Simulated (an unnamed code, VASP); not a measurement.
# BN: VASP beside the unnamed code, part 2 of 3

Aim: how closely do two programs agree when they are given the same cell, functional and k mesh? The cell is taken from a series of runs on this material, whose earlier steps may have relaxed, scaled, displaced or heated it; both programs get it as it stands.

VASP 6.6.1 and the unnamed code.

So far: Set-up; VASP: zone-centre phonons, PBEsol, pair 1.

### 2. VASP: zone-centre phonons, PBEsol, pair 1 (continued)

Level of this step: PBEsol; plane waves and PAW (B, N) (VASP).

Numbers of over 12 decimals in the logs are rounded to 6 here.

From OUTCAR (step 2):

```text
ion  position               nearest neighbor table
   1  0.333  0.667  0.250-   4 1.45   4 1.45   4 1.45
   2  0.667  0.333  0.750-   3 1.45   3 1.45   3 1.45
   3  0.333  0.667  0.750-   2 1.45   2 1.45   2 1.45
   4  0.667  0.333  0.250-   1 1.45   1 1.45   1 1.45

  LATTYP: Found a hexagonal cell.
 ALAT       =     2.5039656148
 C/A-ratio  =     2.7690635403

 Subroutine GETGRP returns: Found 24 space group operations
 (whereof 12 operations were pure point group operations)

The static configuration has the point symmetry D_3d.
 The point group associated with its full space group is D_6h.

 Found     36 irreducible k-points:

   k-points           NKPTS =     36   k-points in BZ     NKDIM =     36   number of bands    NBANDS=     14

   dimension x,y,z NGX =    20 NGY =   20 NGZ =   56
   dimension x,y,z NGXF=    40 NGYF=   40 NGZF=  112

   ENCUT  =  600.0 eV  44.10 Ry    6.64 a.u.   5.00  5.00 13.85*2*pi/ulx,y,z

   NELECT =      16.0000    total number of electrons

 k-points in reciprocal lattice and weights: Automatic mesh
   0.00000000  0.00000000  0.00000000       0.003
   0.11111111  0.00000000  0.00000000       0.019
   0.22222222  0.00000000  0.00000000       0.019
   0.33333333  0.00000000  0.00000000       0.019
   0.44444444  0.00000000  0.00000000       0.019
   0.11111111  0.11111111  0.00000000       0.019
   0.22222222  0.11111111  0.00000000       0.037
   0.33333333  0.11111111  0.00000000       0.037
   0.44444444  0.11111111  0.00000000       0.019
[...]
0.33333333  0.22222222  0.50000000       0.037
   0.33333333  0.33333333  0.50000000       0.006

 average (electrostatic) potential at core
       1 -29.3768       2 -29.3768       3 -65.2677       4 -65.2677

  Total        0.1097234      0.1097234     -0.0228717     -0.0000000      0.0000000      0.0000000
  in kB        4.6694017      4.6694017     -0.9733293     -0.0000000      0.0000000      0.0000000
  external PRESSURE =       2.7884914 kB  Pullay stress =       0.0000000 kB

  energy-cutoff  :      600.00
  volume of cell :       37.65
      direct lattice vectors                 reciprocal lattice vectors
     2.503965615  0.000000000  0.000000000     0.399366507  0.230574360  0.000000000
    -1.251982807  2.168497833  0.000000000     0.000000000  0.461148720  0.000000000
     0.000000000  0.000000000  6.933639890     0.000000000  0.000000000  0.144224392

 POSITION                                       TOTAL-FORCE (eV/Angst)
 -----------------------------------------------------------------------------------
     -0.00000      1.44567      1.73341         0.000000      0.000000      0.000000
      1.25198      0.72283      5.20023        -0.000000     -0.000000      0.000000
     -0.00000      1.44567      5.20023        -0.000000      0.000000      0.000000
      1.25198      0.72283      1.73341        -0.000000     -0.000000      0.000000
 -----------------------------------------------------------------------------------
    total drift:                               -0.000000      0.000000      0.000000

 MACROSCOPIC STATIC DIELECTRIC TENSOR (including local field effects in DFT)
 ------------------------------------------------------
           4.663616     0.000000     0.000000
           0.000000     4.663616    -0.000000
           0.000000    -0.000000     2.552735
 ------------------------------------------------------

 PIEZOELECTRIC TENSOR (including local field effects)  for field in x, y, z        (C/m^2)
          XX          YY          ZZ          XY          YZ          ZX
  --------------------------------------------------------------------------------
  x     0.00000     0.00000     0.00000     0.00000     0.00000     0.00000
  y     0.00000     0.00000     0.00000     0.00000     0.00000     0.00000
  z     0.00000     0.00000     0.00000     0.00000     0.00000     0.00000

 BORN EFFECTIVE CHARGES (including local field effects) (in |e|, cummulative output)
 ---------------------------------------------------------------------------------
 ion    1
    1     2.70682     0.00000     0.00000
    2     0.00000     2.70682     0.00000
    3     0.00000     0.00000     0.66920
 ion    2
    1     2.70682     0.00000     0.00000
    2     0.00000     2.70682     0.00000
    3     0.00000     0.00000     0.66920
 ion    3
    1    -2.70682     0.00000     0.00000
    2     0.00000    -2.70682     0.00000
    3     0.00000     0.00000    -0.66920
 ion    4
    1    -2.70682     0.00000     0.00000
    2     0.00000    -2.70682     0.00000
    3     0.00000     0.00000    -0.66920

 Eigenvectors and eigenvalues of the dynamical matrix
 ----------------------------------------------------

   1 f  =   40.852818 THz   256.685828 2PiTHz 1362.703338 cm-1   168.953605 meV
             X         Y         Z           dx          dy          dz
     -0.000000  1.445665  1.733410     0.000000   -0.531063   -0.000000
      1.251983  0.722833  5.200230    -0.000000    0.531063   -0.000000
     -0.000000  1.445665  5.200230     0.000000   -0.466874   -0.000000
      1.251983  0.722833  1.733410    -0.000000    0.466874   -0.000000

   2 f  =   40.852818 THz   256.685828 2PiTHz 1362.703338 cm-1   168.953605 meV
             X         Y         Z           dx          dy          dz
     -0.000000  1.445665  1.733410     0.531063    0.000000    0.000000
      1.251983  0.722833  5.200230    -0.531063   -0.000000   -0.000000
     -0.000000  1.445665  5.200230     0.466874    0.000000    0.000000
      1.251983  0.722833  1.733410    -0.466874   -0.000000   -0.000000

   3 f  =   40.847134 THz   256.650113 2PiTHz 1362.513732 cm-1   168.930097 meV
             X         Y         Z           dx          dy          dz
     -0.000000  1.445665  1.733410     0.000000   -0.531167   -0.000000
      1.251983  0.722833  5.200230     0.000000   -0.531167   -0.000000
     -0.000000  1.445665  5.200230    -0.000000    0.466756   -0.000000
      1.251983  0.722833  1.733410    -0.000000    0.466756    0.000000

   4 f  =   40.847134 THz   256.650113 2PiTHz 1362.513732 cm-1   168.930097 meV
             X         Y         Z           dx          dy          dz
     -0.000000  1.445665  1.733410     0.531167    0.000000   -0.000000
      1.251983  0.722833  5.200230     0.531167    0.000000   -0.000000
     -0.000000  1.445665  5.200230    -0.466756   -0.000000    0.000000
      1.251983  0.722833  1.733410    -0.466756   -0.000000    0.000000

   5 f  =   23.803273 THz   149.560377 2PiTHz  793.991730 cm-1    98.442384 meV
             X         Y         Z           dx          dy          dz
     -0.000000  1.445665  1.733410    -0.000000    0.000000    0.528117
      1.251983  0.722833  5.200230     0.000000   -0.000000   -0.528117
     -0.000000  1.445665  5.200230     0.000000   -0.000000    0.470205
      1.251983  0.722833  1.733410    -0.000000    0.000000   -0.470205

   6 f  =   22.552010 THz   141.698460 2PiTHz  752.254092 cm-1    93.267579 meV
             X         Y         Z           dx          dy          dz
     -0.000000  1.445665  1.733410    -0.000000   -0.000000   -0.531110
      1.251983  0.722833  5.200230     0.000000    0.000000   -0.531110
     -0.000000  1.445665  5.200230     0.000000    0.000000    0.466821
      1.251983  0.722833  1.733410    -0.000000   -0.000000    0.466821

   7 f  =    2.115521 THz    13.292212 2PiTHz   70.566195 cm-1     8.749089 meV
             X         Y         Z           dx          dy          dz
     -0.000000  1.445665  1.733410    -0.000000   -0.000000   -0.470205
      1.251983  0.722833  5.200230     0.000000    0.000000    0.470205
     -0.000000  1.445665  5.200230     0.000000    0.000000    0.528117
      1.251983  0.722833  1.733410    -0.000000   -0.000000   -0.528117

   8 f  =    0.966550 THz     6.073011 2PiTHz   32.240631 cm-1     3.997327 meV
             X         Y         Z           dx          dy          dz
     -0.000000  1.445665  1.733410    -0.000056   -0.466874   -0.000000
      1.251983  0.722833  5.200230     0.000056    0.466874   -0.000000
     -0.000000  1.445665  5.200230     0.000064    0.531063   -0.000000
      1.251983  0.722833  1.733410    -0.000064   -0.531063   -0.000000

   9 f  =    0.966550 THz     6.073011 2PiTHz   32.240631 cm-1     3.997327 meV
             X         Y         Z           dx          dy          dz
     -0.000000  1.445665  1.733410     0.466874   -0.000056   -0.000000
      1.251983  0.722833  5.200230    -0.466874    0.000056   -0.000000
     -0.000000  1.445665  5.200230    -0.531063    0.000064   -0.000000
      1.251983  0.722833  1.733410     0.531063   -0.000064   -0.000000

  10 f/i=    0.000243 THz     0.001525 2PiTHz    0.008095 cm-1     0.001004 meV
             X         Y         Z           dx          dy          dz
     -0.000000  1.445665  1.733410     0.410659   -0.221856   -0.000000
      1.251983  0.722833  5.200230     0.410659   -0.221856   -0.000000
     -0.000000  1.445665  5.200230     0.467329   -0.252472   -0.000000
      1.251983  0.722833  1.733410     0.467329   -0.252472   -0.000000

  11 f/i=    0.000243 THz     0.001525 2PiTHz    0.008095 cm-1     0.001004 meV
             X         Y         Z           dx          dy          dz
     -0.000000  1.445665  1.733410    -0.221856   -0.410659    0.000000
      1.251983  0.722833  5.200230    -0.221856   -0.410659    0.000000
     -0.000000  1.445665  5.200230    -0.252472   -0.467329    0.000000
      1.251983  0.722833  1.733410    -0.252472   -0.467329    0.000000

  12 f/i=    0.002886 THz     0.018135 2PiTHz    0.096275 cm-1     0.011937 meV
             X         Y         Z           dx          dy          dz
     -0.000000  1.445665  1.733410     0.000000   -0.000000    0.466821
      1.251983  0.722833  5.200230     0.000000   -0.000000    0.466821
     -0.000000  1.445665  5.200230     0.000000   -0.000000    0.531110
      1.251983  0.722833  1.733410     0.000000   -0.000000    0.531110

 MACROSCOPIC STATIC DIELECTRIC TENSOR IONIC CONTRIBUTION
 ------------------------------------------------------
           1.691144     0.000000    -0.000000
           0.000000     1.691144    -0.000000
          -0.000000    -0.000000     0.339087
 ------------------------------------------------------

 ELASTIC MODULI CONTR FROM IONIC RELAXATION (kBar)
 Direction    XX          YY          ZZ          XY          YZ          ZX
 --------------------------------------------------------------------------------
 XX        -441.5282    441.5282     -0.0000     -0.0000      0.0000      0.0000
 YY         441.5282   -441.5282      0.0000      0.0000     -0.0000      0.0000
 ZZ          -0.0000      0.0000     -0.0000     -0.0000      0.0000      0.0000
 XY          -0.0000      0.0000     -0.0000   -441.5282      0.0000      0.0000
 YZ           0.0000     -0.0000      0.0000      0.0000     -0.0000      0.0000
 ZX           0.0000      0.0000      0.0000      0.0000      0.0000      0.0000
 --------------------------------------------------------------------------------

 PIEZOELECTRIC TENSOR IONIC CONTR  for field in x, y, z        (C/m^2)
          XX          YY          ZZ          XY          YZ          ZX
  --------------------------------------------------------------------------------
  x    -0.00000     0.00000    -0.00000     0.00000    -0.00000     0.00000
  y    -0.00000     0.00000    -0.00000    -0.00000     0.00000     0.00000
  z     0.00000    -0.00000     0.00000     0.00000    -0.00000     0.00000
```

### 3. The unnamed code: zone-centre phonons, PBEsol, pair 1

The unnamed code runs on its default PAW (the set named soft_2) files.

The same cell, functional and mesh now go to the unnamed code, which takes its cutoff from its data sets.

Contents of input.yaml:

```yaml
crystal:
  lattice:
    - [2.5039656148, 0.0, 0.0]
    - [-1.2519828074, 2.1684978327, 0.0]
    - [0.0, 0.0, 6.9336398901]
  atoms:
    - { symbol: B, position: [0.3333333333, 0.6666666667, 0.25] }
    - { symbol: B, position: [0.6666666667, 0.3333333333, 0.75] }
    - { symbol: "N", position: [0.3333333333, 0.6666666667, 0.75] }
    - { symbol: "N", position: [0.6666666667, 0.3333333333, 0.25] }
kpoints:
  mp_grid: { grid: [9, 9, 4] }
hamiltonian:
  xc: pbesol
scf:
  occupations: { method: fixed }
output:
  eigenvalues: true
phonons:
  method: dfpt
  dielectric: true
  rigid_motions: translations
```

Command:

```bash
> dft run input.yaml --threads 4 --pin off --max-ram 7168MiB --backend cpu --events-out ev --progress --plain --runs-dir out
```

The log of the run:

```text
Engine: dft, aarch64-unknown-linux-gnu
Pseudopotentials: kind: paw
Pseudopotential: B, paw, valence charge 3, recommended cutoff 420 eV (normal), B.paw
Pseudopotential: N, paw, valence charge 5, recommended cutoff 420 eV (normal), N.paw
Functional definition: PBEsol
  exchange = pbesol_x
  correlation = pbesol_c
Crystal: 4 atoms, lattice volume = 37.649 Å³
Basis set: ecut = 420 eV, 737 PW (Γ), exchange–correlation on 36×36×96 points (8 copies of the dense FFT grid, shifted against one another)
Bands: 12, of which v1, the nominal top of the filled ones, is band 8 counted from 1 (7 counted from 0)
Symmetry: 24 space group operations
k-points: 95 of 324 (irreducible under 2 space group operations, time reversal used)
Non-local potential: B, projectors of the file, l = 0: 2, l = 1: 2, l = 2: 1
Non-local potential: N, projectors of the file, l = 0: 2, l = 1: 2, l = 2: 1
PAW form: soft (Blöchl's): semilocal exchange-correlation on the pseudo side does not see the compensation charge
PAW frozen core: B, regenerated for the run's functional, and the local potential with it (the file was generated under x = pbe(κ = 0.804, μ = 0.219515), c = pbe(β = 0.066725))
PAW frozen core: N, regenerated for the run's functional, and the local potential with it (the file was generated under x = pbe(κ = 0.804, μ = 0.219515), c = pbe(β = 0.066725))
PAW one-centre angular grid: B, 110 points (default); XC on 64 Gauss nodes
PAW one-centre angular grid: N, 110 points (default); XC on 64 Gauss nodes
Initial density: superposition of atomic densities (neutral atoms: chi_scale 0, normalization atom), corrected by the library's trained network
Initial wavefunctions: pseudopotential atomic-orbital guess
Functional: x = pbesol(κ = 0.804, μ = 0.123457), c = pbesol(β = 0.046)
SCF iter   1: F=—  HF=-1067.565010 eV  |F-HF|=—  |Δ(HF+E_count)|=         —  Δρ=8.62e-3  dr2=2.48e-2  ethr=1.77e-3  ⟨swp⟩=5.1  Hψ=5966  notcnv=0  defer=170
preconditioner: auto → none  [insulator: Δε(μ)=4.258 eV  Ē_g=15.588 eV  n_scr=4 (ndim 8)  ℏωp=24.2 eV  f_vac=0.042  ε∞_Penn≈3.4]
SCF iter   2: F=—  HF=-1067.559005 eV  |F-HF|=—  |Δ(HF+E_count)|=   6.01e-3  Δρ=3.07e-3  dr2=2.45e-3  ethr=1.55e-4  ⟨swp⟩=2.5  Hψ=2720  notcnv=0  defer=190
SCF iter   3: F=—  HF=-1067.558418 eV  |F-HF|=—  |Δ(HF+E_count)|=   5.86e-4  Δρ=8.62e-4  dr2=1.55e-4  ethr=1.53e-5  ⟨swp⟩=2.0  Hψ=1938  notcnv=0  defer=190
SCF iter   4: F=—  HF=-1067.558502 eV  |F-HF|=—  |Δ(HF+E_count)|=   8.33e-5  Δρ=1.33e-4  dr2=2.65e-6  ethr=9.67e-7  ⟨swp⟩=2.6  Hψ=2050  notcnv=0  defer=190
SCF iter   5: F=—  HF=-1067.558508 eV  |F-HF|=—  |Δ(HF+E_count)|=   5.76e-6  Δρ=1.43e-5  dr2=2.89e-8  ethr=1.65e-8  ⟨swp⟩=2.5  Hψ=1796  notcnv=0  defer=36
SCF iter   6: F=—  HF=-1067.558507 eV  |F-HF|=—  |Δ(HF+E_count)|=   9.14e-7  Δρ=1.19e-6  dr2=2.24e-10  ethr=1.81e-10  ⟨swp⟩=2.0  Hψ=1801  notcnv=0  defer=2
SCF iter   7: F=-1067.558507 eV  HF=-1067.558507 eV  |F-HF|=7.96e-12  |Δ(HF+E_count)|=   1.33e-9  Δρ=1.22e-7  dr2=3.85e-12  ethr=1.00e-12  ⟨swp⟩=7.3  Hψ=6651  notcnv=0
SCF 1 converged in 7 iterations: F = -1067.558507 eV  dr2 = 3.85e-12
  greatest PAW one-centre occupation: 0.795 electrons in one spin orbital (limit 2), on the N atom at site 3 (counted from 0), in its partial waves of l = 0
NSCF: frozen V_eff on 4 k-points
DFPT response loops at Γ: preconditioner auto → Resta (q_TF=auto, 2.366 Å⁻¹)  ε∞=3.7 (no band partly filled); β = 1.00, the filter's whole step (`scf.mixing.beta` (0.50) is not read by the response loops at its default; to damp them type it under 1.00, their step now; it binds the ground state too); Broyden in place of MSR1
── the response to a field inside a basis, on 10×10×4 k-points: an SCF that follows is theirs, and a resumed run solves both again ──
Bands: 9, of which v1, the nominal top of the filled ones, is band 8 counted from 1 (7 counted from 0)
k-points: 60 of 400 (irreducible under 8 space group operations)
Initial density: handed on by an earlier stage of this run
Initial wavefunctions: pseudopotential atomic-orbital guess (no wavefunctions were taken with the density)
Eigensolver: Dense (60 Hₖ)
SCF iter   1: F=—  HF=-1067.563027 eV  |F-HF|=—  |Δ(HF+E_count)|=         —  Δρ=3.91e-4  dr2=8.14e-6  ethr=1.00e-1
preconditioner: auto → none  [insulator: Δε(μ)=4.342 eV  Ē_g=13.073 eV  n_scr=4 (ndim 8)  ℏωp=24.2 eV  f_vac=0.033  ε∞_Penn≈4.4]
SCF iter   2: F=—  HF=-1067.563031 eV  |F-HF|=—  |Δ(HF+E_count)|=   4.42e-6  Δρ=1.86e-4  dr2=2.06e-6  ethr=5.09e-8
SCF iter   3: F=—  HF=-1067.563033 eV  |F-HF|=—  |Δ(HF+E_count)|=   1.98e-6  Δρ=6.30e-5  dr2=6.78e-7  ethr=1.29e-8
SCF iter   4: F=-1067.563033 eV  HF=-1067.563033 eV  |F-HF|=1.30e-9  |Δ(HF+E_count)|=   8.74e-8  Δρ=5.58e-6  dr2=3.87e-9  ethr=4.24e-9
SCF 1 converged in 4 iterations: F = -1067.563033 eV  dr2 = 3.87e-9
DFPT response loops at Γ: mixed as the last ones told, above
SCF converged after 7 iterations
Free energy (F): -1067.558507 eV
Harris-Foulkes:  -1067.558507 eV  (|F-HF|=7.96e-12)
Internal energy: -1067.558507 eV  (E = F + TS)
E sigma→0 (E₀):  -1067.558507 eV
Fermi energy:    4.217426 eV
--- Per-component energies (eV) ---
  E_band       = -46.326486
  E_kinetic    = 365.451685
  E_local      = -735.777317  (includes V_loc(G=0)·N_el)
  E_nonlocal   = 115.991039
  E_hartree    = 240.602313
  E_xc         = -182.374228
  E_vxc        = -227.250282  (∫ρ·V_xc dr)
  E_paw        = -397.855643  (= ΣΔE_a)
  E_vpaw       = -45.946480  (= ΣTr[D̂ρ^β])
  E_aug_tail   = 0.000197  (compensation charges beyond the density's cutoff)
  E_ewald      = -473.682171
  E_core_change = 0.085620  (= ΣΔE_core)
  E_smearing   = -0.000000  (= −TS)
  E_closure    = -0.000000  (closes the sum)
  Σ components = -1067.558507   (vs F -1067.558507, Δ=0.00e0)
--- Band table (eV; the first three rows and the last of 95) ---
  k-point 0: bands = [... 4 lower, 2.9103, 2.9103, 2.9327, 2.9327, 9.0406, 13.8779, 15.7573, 15.7573]
  k-point 1: bands = [... 4 lower, 2.9132, 2.9132, 2.9299, 2.9299, 9.6659, 12.9494, 15.7697, 15.7697]
  k-point 2: bands = [... 4 lower, 2.9215, 2.9215, 2.9215, 2.9215, 11.2011, 11.2011, 15.8008, 15.8008]
  k-point 94: bands = [... 4 lower, -1.0197, -1.0197, 2.3666, 2.3666, 10.6216, 10.6216, 15.3883, 15.3883]
--- Phonons (Γ-DFPT): 4 representative perturbations + reference, on 95 of 324 k-points (Σ response iterations 12) ---
  k mesh reduced under 2 symmetry operations, with k and −k counted as one. Each operation leaves every solved perturbation unchanged. A smaller set is not considered because the run solves the response to a homogeneous field
  ASR residual: 8.828e-5 → 0.000e0 eV/Å²; symmetrization residual: 1.536e-6 eV/Å²
  ASR residual per site (eV/Å²): 7.00e-6 7.00e-6 8.83e-5 8.83e-5
  Γ frequencies (cm⁻¹): 0.00 0.00 0.00 35.92 35.92 71.73 751.45 792.95 1362.58 1362.58 1362.72 1362.72
  ε∞ (high-frequency dielectric tensor):
        4.659743     0.000000    -0.000000
        0.000000     4.659743     0.000000
       -0.000000     0.000000     2.551914
  ε⁰ (static dielectric tensor: ions relaxed, cell fixed):
        6.355262     0.000000     0.000000
        0.000000     6.355262     0.000000
        0.000000     0.000000     2.889484
  ε⁰ − ε∞ (ionic part):
        1.695518     0.000000     0.000000
        0.000000     1.695518    -0.000000
        0.000000    -0.000000     0.337570
  softest optical mode at Γ: 35.92 cm⁻¹; the repairs (sum rule, projections) moved no ω² at Γ by more than (1.48 cm⁻¹)²
  Born effective charges Z* (e; rows j = field, columns β = displacement):
    site 0:
         2.71092    0.00000    0.00000
        -0.00000    2.71092    0.00000
         0.00000    0.00000    0.66702
    site 1:
         2.71092   -0.00000    0.00000
         0.00000    2.71092    0.00000
         0.00000    0.00000    0.66702
    site 2:
        -2.71092    0.00000   -0.00000
         0.00000   -2.71092   -0.00000
        -0.00000   -0.00000   -0.66702
    site 3:
        -2.71092   -0.00000   -0.00000
        -0.00000   -2.71092   -0.00000
        -0.00000   -0.00000   -0.66702
  Z* charge neutrality: 2.634e-3 e pre-enforcement
  solved inside a basis spanned on kpoints, on 10×10×4 k-points, its susceptibility summed on 14×14×4: ε∞ is read to err by 1.6e-2, Z* by 1.3e-2 e (field_mesh: kpoints solves on kpoints); Z* is corrected for what the basis lacks
  optical modes at Γ without the LO–TO term, one row a degenerate level:
      ω (cm⁻¹)  modes    IR ((D/Å)²/amu)
         35.92      2             0.0000
         71.73      1             0.0000
        751.45      1             3.3647
[...]
optical modes at Γ + LO–TO along q̂ = [1.0000, 0.0000, 0.0000]:
      ω (cm⁻¹)  modes    IR ((D/Å)²/amu)
[...]
optical modes at Γ + LO–TO along q̂ = [0.0000, 1.0000, 0.0000]:
      ω (cm⁻¹)  modes    IR ((D/Å)²/amu)
[...]
1362.72      1            55.5782
       1591.45      1            55.5782
  optical modes at Γ + LO–TO along q̂ = [0.0000, 0.0000, 1.0000]:
      ω (cm⁻¹)  modes    IR ((D/Å)²/amu)
         35.92      2             0.0000
         71.73      1             0.0000
        792.95      1             0.0000
        799.61      1             3.3647
       1362.58      2             0.0000
       1362.72      2           111.1563
```

Elapsed: 22 s, on 4 threads of Arm Neoverse N1, shared host; peak memory 0.47 GiB.

(Part 2 of 3 ends here.)

[Lines on the potential files, build, host, timing and source positions are cut from VASP's logs without a mark.]

[Logs are printed without paths, hosts, clocks, repeated set-up lines and the standing remarks that a program may print on its own settings, such as how far it seeks lower states.]

[Hosts, paths, dates, database ids (printed as entryN), source tags and the programs' standing remarks are cut or masked in the printed files.]

[VASP runs that did not converge can be left out without a line of their own.]
